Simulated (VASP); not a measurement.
A run of VASP 6.6.1 is set up as follows.

INCAR

```
PREC = Accurate ; ENCUT = 900
EDIFF = 1E-7 ; ISMEAR = -1
SIGMA = 0.05 ; LREAL = False
LASPH = True ; NELM = 80
ALGO = Normal ; ISIF = 2
LWAVE = False ; LCHARG = False
LDIPOL = True ; IDIPOL = 3
DIPOL = 0.5 0.5 0.500 ; GGA = PE
```

Contents of KPOINTS:

```
regular mesh
0
Gamma
  5 5 1
```

The input POSCAR:

```
ZrGe2S
1.0
    3.6260000000      0.0000000000      0.0000000000
    0.0000000000      3.6260000000      0.0000000000
    0.0000000000      0.0000000000     23.0190000000
Ge Zr S
4 2 2
Direct
    0.0000000000      0.0000000000      0.3258178027
    0.5000000000      0.5000000000      0.3258178027
    0.0000000000      0.0000000000      0.6741821973
    0.5000000000      0.5000000000      0.6741821973
    0.0000000000      0.5000000000      0.4219663756
    0.5000000000      0.0000000000      0.5780336244
    0.5000000000      0.0000000000      0.4574995439
    0.0000000000      0.5000000000      0.5425004561
```

Potentials or basis: VASP PAW PBE potentials, release 64 (Ge_d, Zr_sv, S).

Run with:

```sh
$ cat potpaw_PBE.64/Ge_d/POTCAR potpaw_PBE.64/Zr_sv/POTCAR potpaw_PBE.64/S/POTCAR > POTCAR
$ mpirun -np 1 vasp_std > vasp.out
```

Task: Predict the band gap on the k mesh.

Result: None (metal or under the smearing width).

Task: Estimate the largest force.

Result: 1.365 eV/Å.

Forces in eV/Å, atoms in the order of the input:
```
Ge   0.000  0.000 -0.522
Ge   0.000  0.000 -0.522
Ge   0.000  0.000  0.522
Ge   0.000  0.000  0.522
Zr   0.000  0.000  1.365
Zr   0.000  0.000 -1.365
S    0.000  0.000 -0.010
S    0.000  0.000  0.010
```

Time and hardware: the PBE single point behind this (8 atoms in its input) took 5.1 min of wall time on one MPI rank of Intel Xeon 6975P-C (Granite Rapids). The host was shared with other jobs.
